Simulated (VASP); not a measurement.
# LiF (a cell with a defect) in VASP: notebook

The runs below take LiF (a cell with a defect) through single point, with PBE0.

Program: VASP 6.6.1. These are calculated values, not measurements. Logs are shortened: lines on timing, memory, paths and dates and some standing lists are left out, and cuts for length are marked.

## 1. The cell of the first run

The cell holds a defect, 32 atoms: a = 7.044 Å, b = 7.044 Å, c = 7.044 Å, α = 109.47°, β = 109.47°, γ = 109.47°.

## 2. Single point, PBE0, collinear spin

File POSCAR:

```
LiF
1.0
   -4.0671287500      4.0671287500      4.0671287500
    4.0671287500     -4.0671287500      4.0671287500
    4.0671287500      4.0671287500     -4.0671287500
Li F
16 16
Direct
   -0.0111537553      0.0044405953     -0.0111537553
   -0.0001425489      0.2500000000      0.7501425489
   -0.0006391226      0.4987217547      0.4993608774
   -0.0183932529      0.7314878783      0.2498811312
    0.2506391226      0.0012782453      0.7506391226
    0.2290897865      0.2500000000      0.5209102135
    0.2344056494      0.4955594047      0.2344056494
    0.2498811312      0.7314878783     -0.0183932529
    0.5155943506      0.0044405953      0.5155943506
    0.5209102135      0.2500000000      0.2290897865
    0.4993608774      0.4987217547     -0.0006391226
    0.5001188688      0.7685121217      0.7683932529
    0.7506391226      0.0012782453      0.2506391226
    0.7501425489      0.2500000000     -0.0001425489
    0.7611537553      0.4955594047      0.7611537553
    0.7683932529      0.7685121217      0.5001188688
    0.0005145825     -0.0034293542      0.4960560634
   -0.0105530862      0.2500000000      0.2438953228
    0.0055112737      0.5110225474      0.0055112737
   -0.0025245264      0.7500000000      0.7525245264
    0.2877631768      0.0755263536      0.2877631768
    0.2438953228      0.2500000000     -0.0105530862
    0.2539439366      0.5034293542      0.7494854175
    0.2525245264      0.7500000000      0.4974754736
    0.4960560634     -0.0034293542      0.0005145825
    0.5061046772      0.2500000000      0.7605530862
    0.4622368232      0.4244736464      0.4622368232
    0.4974754736      0.7500000000      0.2525245264
    0.7444887263     -0.0110225474      0.7444887263
    0.7605530862      0.2500000000      0.5061046772
    0.7494854175      0.5034293542      0.2539439366
    0.7525245264      0.7500000000     -0.0025245264
```

File INCAR.step1:

```
PREC = Accurate
ENCUT = 520
EDIFF = 1E-5
ISMEAR = -1
SIGMA = 0.01
LREAL = Auto
LASPH = T
NELM = 150
ALGO = Normal
ISIF = 2
LWAVE = T
ISPIN = 2
MAGMOM = 0 0 0 0 0 0 0 0 0 0 0 0 0 0 0 0 0 0 0 0.01 0.52 0 0 0.01 0 0 0.52 0.01 0 0 0 0.01
LORBIT = 11
NUPDOWN = 1.0
NBANDS = 106
GGA = PE
NELECT = 159.0
LUSENCCL = F
```

File INCAR.step2:

```
PREC = Accurate
ENCUT = 520
EDIFF = 1E-6
ISMEAR = -1
SIGMA = 0.01
LREAL = Auto
LASPH = T
NELM = 150
ALGO = Normal
ISIF = 2
LWAVE = F
LCHARG = T
ISPIN = 2
MAGMOM = 0 0 0 0 0 0 0 0 0 0 0 0 0 0 0 0 0 0 0 0.01 0.52 0 0 0.01 0 0 0.52 0.01 0 0 0 0.01
LORBIT = 11
NUPDOWN = 1.0
GGA = PE
LHFCALC = T
AEXX = 0.25
PRECFOCK = Fast
LELF = T
LVHAR = T
NBANDS = 106
ISTART = 1
NELECT = 159.0
LUSENCCL = F
```

File KPOINTS:

```
Automatic mesh
0
Gamma
  1 1 1
```

Potentials or basis: VASP PAW PBE potentials, release 64 (Li_sv, F).

Launch:

```bash
$ cat potpaw_PBE.64/Li_sv/POTCAR potpaw_PBE.64/F/POTCAR > POTCAR
$ cp INCAR.step1 INCAR
$ mpirun -np 1 vasp_gam > vasp.out
$ cp INCAR.step2 INCAR
$ mpirun -np 1 vasp_gam > vasp.out
```

OUTCAR:

```text
PREC = Accurate
   ENCUT = 520
   EDIFF = 1E-6
   ISMEAR = -1
   LREAL = Auto
   LASPH = T
   NELM = 150
   ISIF = 2
   ISPIN = 2
   LORBIT = 11
   NUPDOWN = 1.0
   GGA = PE
   LHFCALC = T
   AEXX = 0.25
   PRECFOCK = Fast
   ISTART = 1
   NELECT = 159.0

 ion  position               nearest neighbor table
   1  0.989  0.004  0.989-  29 1.93  22 2.03  18 2.03  20 2.03  32 2.03  21 2.18
   2  1.000  0.250  0.750-  22 1.97  30 1.97  23 2.07  17 2.07  29 2.08  19 2.08
   3  0.999  0.499  0.499-  30 2.01  18 2.01  23 2.03  31 2.03  20 2.06  24 2.06
   4  0.982  0.731  0.250-  31 1.89  19 2.00  17 2.01  24 2.04  32 2.04
   5  0.251  0.001  0.751-  22 2.01  26 2.01  17 2.03  25 2.03  20 2.06  24 2.06
   6  0.229  0.250  0.521-  17 1.87  23 1.87  21 1.96  27 1.96  26 2.11  18 2.11
   7  0.234  0.496  0.234-  19 1.93  18 2.03  22 2.03  24 2.03  28 2.03  27 2.18
   8  0.250  0.731  0.982-  23 1.89  19 2.00  25 2.01  20 2.04  28 2.04
   9  0.516  0.004  0.516-  29 1.93  30 2.03  26 2.03  24 2.03  28 2.03  21 2.18
  10  0.521  0.250  0.229-  25 1.87  31 1.87  27 1.96  21 1.96  30 2.11  22 2.11
  11  0.499  0.499  0.999-  26 2.01  22 2.01  31 2.03  23 2.03  28 2.06  32 2.06
  12  0.500  0.769  0.768-  25 1.89  29 2.00  23 2.01  24 2.04  32 2.04
  13  0.751  0.001  0.251-  18 2.01  30 2.01  25 2.03  17 2.03  28 2.06  32 2.06
  14  0.750  0.250  1.000-  18 1.97  26 1.97  25 2.07  31 2.07  29 2.08  19 2.08
  15  0.761  0.496  0.761-  19 1.93  26 2.03  30 2.03  20 2.03  32 2.03  27 2.18
  16  0.768  0.769  0.500-  17 1.89  29 2.00  31 2.01  20 2.04  28 2.04
  17  0.001  0.997  0.496-   6 1.87  16 1.89   4 2.01   5 2.03  13 2.03   2 2.07
  18  0.989  0.250  0.244-  14 1.97  13 2.01   3 2.01   7 2.03   1 2.03   6 2.11
  19  0.006  0.511  0.006-   7 1.93  15 1.93   4 2.00   8 2.00  14 2.08   2 2.08
  20  0.997  0.750  0.753-   1 2.03  15 2.03   8 2.04  16 2.04   5 2.06   3 2.06
  21  0.288  0.076  0.288-   6 1.96  10 1.96   9 2.18   1 2.18
  22  0.244  0.250  0.989-   2 1.97   5 2.01  11 2.01   7 2.03   1 2.03  10 2.11
  23  0.254  0.503  0.749-   6 1.87   8 1.89  12 2.01   3 2.03  11 2.03   2 2.07
  24  0.253  0.750  0.497-   7 2.03   9 2.03   4 2.04  12 2.04   5 2.06   3 2.06
  25  0.496  0.997  0.001-  10 1.87  12 1.89   8 2.01  13 2.03   5 2.03  14 2.07
  26  0.506  0.250  0.761-  14 1.97  11 2.01   5 2.01   9 2.03  15 2.03   6 2.11
  27  0.462  0.424  0.462-   6 1.96  10 1.96   7 2.18  15 2.18
  28  0.497  0.750  0.253-   7 2.03   9 2.03   8 2.04  16 2.04  13 2.06  11 2.06
  29  0.744  0.989  0.744-   1 1.93   9 1.93  16 2.00  12 2.00  14 2.08   2 2.08
  30  0.761  0.250  0.506-   2 1.97   3 2.01  13 2.01   9 2.03  15 2.03  10 2.11
  31  0.749  0.503  0.254-  10 1.87   4 1.89  16 2.01  11 2.03   3 2.03  14 2.07
  32  0.753  0.750  0.997-   1 2.03  15 2.03  12 2.04   4 2.04  13 2.06  11 2.06

  LATTYP: Found a body centered cubic cell.
 ALAT       =     8.1342575000

  Lattice vectors:

 A1 = (  -4.0671287500,   4.0671287500,   4.0671287500)
 A2 = (   4.0671287500,  -4.0671287500,   4.0671287500)
 A3 = (   4.0671287500,   4.0671287500,  -4.0671287500)

[... 234 lines left out ...]

 E-fermi :  -2.9078     XC(G=0):  -7.6208

 val. band max:       -3.3392751020   @ k =   0.0000   0.0000   0.0000
 cond. band min:       0.1357984477   @ k =   0.0000   0.0000   0.0000
 fundamental gap:      3.4750735498
 Fermi energy:        -3.1074748410

 spin component 1

 k-point     1 :       0.0000    0.0000    0.0000
  band No.  band energies     occupation
      1     -46.3696      1.00000
      2     -46.3617      1.00000
      3     -46.3486      1.00000
      4     -46.3453      1.00000
      5     -46.2016      1.00000
      6     -46.1875      1.00000
[... 83 lines left out ...]
     90      11.8881      0.00000
     91      11.9287      0.00000
 Fermi energy:        -2.9078312642

 spin component 2

 k-point     1 :       0.0000    0.0000    0.0000
  band No.  band energies     occupation
      1     -46.3705      1.00000
      2     -46.3626      1.00000
      3     -46.3495      1.00000
      4     -46.3462      1.00000
      5     -46.2024      1.00000
      6     -46.1884      1.00000
[... 83 lines left out ...]
     90      11.8895      0.00000
     91      11.9310      0.00000
 [bands above 91 left out]

------------------------ aborting loop because EDIFF is reached ----------------------------------------

  FORCE on cell =-STRESS in cart. coord.  units (eV):
  Direction    XX          YY          ZZ          XY          YZ          ZX
  --------------------------------------------------------------------------------------
  -------------------------------------------------------------------------------------
  Total       -9.6031944     -9.7559918     -9.6031944     -0.0000000     -0.0000000     -2.1133764
  in kB      -57.1745231    -58.0842324    -57.1745231     -0.0000000     -0.0000000    -12.5824057
  external PRESSURE =     -57.4777596 kB  Pullay stress =       0.0000000 kB

 VOLUME and BASIS-vectors are now :
 -----------------------------------------------------------------------------
  energy-cutoff  :      520.00
  volume of cell :      269.11
      direct lattice vectors                 reciprocal lattice vectors
    -4.067128750  4.067128750  4.067128750     0.000000000  0.122936851  0.122936851
     4.067128750 -4.067128750  4.067128750     0.122936851  0.000000000  0.122936851
     4.067128750  4.067128750 -4.067128750     0.122936851  0.122936851  0.000000000

 POSITION                                       TOTAL-FORCE (eV/Angst)
 -----------------------------------------------------------------------------------
      0.01806      8.02547      0.01806         0.002674      0.028844      0.002674
      0.00116      6.10069      2.03240         0.011743     -0.000000     -0.011743
     -0.00520      4.06713      4.06193         0.004667      0.000000      0.004667
     -0.00097      2.03356      5.95108         0.000148     -0.000000      0.016751
      2.03876      4.06713     -2.02837        -0.004667     -0.000000     -0.004667
      2.20365      2.03356     -0.17009        -0.025109     -0.000000      0.025109
[... 24 lines left out ...]
      0.03208      2.03356      4.06294         0.008704      0.000000      0.006296
      4.04659      4.06713      2.05410         0.002119     -0.000000     -0.002119
 -----------------------------------------------------------------------------------
    total drift:                                0.000063     -0.000009      0.000052

  FREE ENERGIE OF THE ION-ELECTRON SYSTEM (eV)
  ---------------------------------------------------
  free  energy   TOTEN  =      -189.4319474288 eV

  energy  without entropy=     -189.4319474288  energy(sigma->0) =     -189.43194743

 total charge

# of ion       s       p       d       tot
------------------------------------------
    1        2.012   0.044   0.000   2.056
    2        2.012   0.045   0.000   2.058
    3        2.012   0.044   0.000   2.056
    4        2.013   0.046   0.000   2.059
    5        2.012   0.044   0.000   2.056
    6        2.018   0.055   0.000   2.072
[... 24 lines left out ...]
   31        1.737   4.441   0.000   6.178
   32        1.737   4.419   0.000   6.156
--------------------------------------------------
tot         60.039  71.244   0.000 131.283

 magnetization (x)

# of ion       s       p       d       tot
------------------------------------------
    1       -0.000  -0.000   0.000  -0.000
    2       -0.000  -0.000   0.000  -0.000
    3       -0.000  -0.000   0.000  -0.000
    4       -0.000  -0.000   0.000  -0.000
    5       -0.000  -0.000   0.000  -0.000
    6       -0.001  -0.001   0.000  -0.002
[... 24 lines left out ...]
   31       -0.000  -0.000   0.000  -0.000
   32        0.000   0.007   0.000   0.007
--------------------------------------------------
tot          0.010   0.930   0.000   0.940
```

OSZICAR.step1:

```text
N       E                     dE             d eps       ncg     rms          rms(c)
DAV:   1     0.226335615610E+04    0.22634E+04   -0.90957E+04   440   0.176E+03
DAV:   2     0.808519670253E+02   -0.21825E+04   -0.20414E+04   536   0.523E+02
DAV:   3    -0.134144684963E+03   -0.21500E+03   -0.21279E+03   566   0.160E+02
DAV:   4    -0.157685427760E+03   -0.23541E+02   -0.23434E+02   752   0.399E+01
DAV:   5    -0.159551849975E+03   -0.18664E+01   -0.18655E+01   656   0.112E+01    0.182E+01
DAV:   6    -0.151970713093E+03    0.75811E+01   -0.26819E+01   512   0.197E+01    0.610E+00
DAV:   7    -0.152198500450E+03   -0.22779E+00   -0.34733E+00   608   0.466E+00    0.401E+00
DAV:   8    -0.152233851984E+03   -0.35352E-01   -0.57077E-01   528   0.316E+00    0.169E+00
DAV:   9    -0.152261839528E+03   -0.27988E-01   -0.15052E-01   544   0.153E+00    0.547E-01
DAV:  10    -0.152270035567E+03   -0.81960E-02   -0.41679E-02   608   0.629E-01    0.337E-01
DAV:  11    -0.152270627669E+03   -0.59210E-03   -0.59938E-03   592   0.302E-01    0.193E-01
DAV:  12    -0.152272212493E+03   -0.15848E-02   -0.26012E-03   536   0.173E-01    0.115E-01
DAV:  13    -0.152272265822E+03   -0.53329E-04   -0.53416E-04   544   0.883E-02    0.350E-02
DAV:  14    -0.152272302112E+03   -0.36290E-04   -0.74138E-05   520   0.293E-02    0.159E-02
DAV:  15    -0.152272303152E+03   -0.10405E-05   -0.17110E-05   392   0.142E-02
   1 F= -.15227230E+03 E0= -.15227230E+03  d E =-.840465E-09  mag=     1.0000
```

Wall time 5.5 min (1 × NVIDIA H100 80GB with 1 thread of AMD EPYC 7R13 (Zen 3), shared host); peak memory 1.4 GiB.

Results:

```yaml
Free_energy: -189.4319 eV
Largest_force: 0.036 eV/Å
Net_moment: 1.00 μB per cell
Site_moments: Li -0.00; F -0.00, +0.00, +0.01, +0.46 (each value once) μB
Valence_electrons_inside_the_program's_atomic_spheres: Li 2.06, 2.07 (each value once); F 6.18, 6.17, 6.16, 6.00 (each value once)
```

Forces on the atoms (eV/Å):
```
Li   0.003  0.029  0.003
Li   0.012  0.000 -0.012
Li   0.005  0.000  0.005
Li   0.000  0.000  0.017
Li  -0.005  0.000 -0.005
Li  -0.025  0.000  0.025
Li  -0.003  0.029 -0.003
Li   0.017  0.000  0.000
Li   0.003 -0.029  0.003
Li   0.025  0.000 -0.025
Li   0.005  0.000  0.005
Li  -0.017  0.000  0.000
Li  -0.005  0.000 -0.005
Li  -0.012  0.000  0.012
Li  -0.003 -0.029 -0.003
Li   0.000  0.000 -0.017
F   -0.009  0.000 -0.006
F   -0.003  0.002  0.003
F   -0.003  0.000 -0.003
F   -0.002  0.000  0.002
F   -0.024  0.000 -0.024
F    0.003  0.002 -0.003
F    0.006  0.000  0.009
F    0.002  0.000 -0.002
F   -0.006  0.000 -0.009
F   -0.003 -0.002  0.003
F    0.024  0.000  0.024
F   -0.002  0.000  0.002
F    0.003  0.000  0.003
F    0.003 -0.002 -0.003
F    0.009  0.000  0.006
F    0.002  0.000 -0.002
```

Caveat: the k points lie up to 1.09 Å⁻¹ apart, too coarse for converged energies, forces and pressures; the cell carries a net charge on a neutralising background, which shifts energy and pressure; the cell is charged against a uniform background, so pressure and absolute levels hang on convention; the cutoff is under 1.25 times the usual one of these potentials, so pressure, stress and relaxed cells hold a basis-set (Pulay) error; the PAW data sets were made with another functional, which shifts forces and pressure a little; the total moment is fixed, so each spin has its own Fermi level and the state may be an excited one.

(Continued in part 2 of 2.)
